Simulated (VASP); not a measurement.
**FeCuSO: single point with PBE**

The system is FeCuSO.

```xyz
8
Lattice="3.8310 0.0000 0.0000 0.0000 3.8310 0.0000 0.0000 0.0000 8.6656" Properties=species:S:1:pos:R:3 pbc="T T T"
Cu    2.8732    0.9577    4.3328
Cu    0.9577    2.8732    4.3328
S     0.9577    0.9577    2.9827
S     2.8732    2.8732    5.6829
Fe    0.9577    2.8732    0.0000
Fe    2.8732    0.9577    0.0000
O     0.9577    0.9577    8.0208
O     2.8732    2.8732    0.6447
```

```
Program             : VASP 6.6.1
Task                : single point
Functional          : PBE
Potentials or basis : VASP PAW PBE potentials, release 64 (Cu, S, Fe, O)
Cutoff              : 520 eV
k mesh              : 8 × 8 × 3
Occupations         : fermi-dirac, width 0.1 eV
Spin                : no spin polarisation
```

```yaml
Pressure: -10.3 GPa
Largest_force: 0.937 eV/Å
Band_gap_on_the_k_mesh: none (metal or under the smearing width)
```

Forces on the atoms (eV/Å):
```
Cu   0.000  0.000  0.000
Cu   0.000  0.000  0.000
S    0.000  0.000  0.148
S    0.000  0.000 -0.148
Fe   0.000  0.000  0.000
Fe   0.000  0.000  0.000
O    0.000  0.000  0.937
O    0.000  0.000 -0.937
```

Stress tensor (GPa, compression positive):
```
-13.26   0.00   0.00
  0.00 -13.26   0.00
  0.00   0.00  -4.50
```

Levels at points of the mesh, in eV from the Fermi level:
```csv
k point,band 26,band 27,band 28,band 29,band 30,band 31,band 32,band 33,band 34,band 35
"(0.00, 0.00, 0.00)",-0.21,-0.04,-0.02,-0.02,0.14,0.14,0.33,0.33,0.64,0.64
"(0.50, 0.00, 0.00)",-1.00,-0.20,-0.20,0.00,0.00,0.04,0.04,0.56,0.56,0.75
"(0.50, 0.50, 0.00)",-1.28,-0.60,-0.60,-0.59,-0.59,-0.23,-0.23,-0.13,-0.13,0.88
```

Run time: 4.1 min on 1 thread of Intel(R) Xeon(R) Platinum 8259CL CPU @ 2.50GHz (Skylake/Cascade Lake), on a shared host, peak memory 0.31 GiB.

Caveat: the run has no spin polarisation; semilocal functionals often make such compounds metallic where correlation or magnetic order opens a gap, which also shifts bond lengths. Spin polarisation is off, so any magnetic state and its effect on volume and gap are missing.
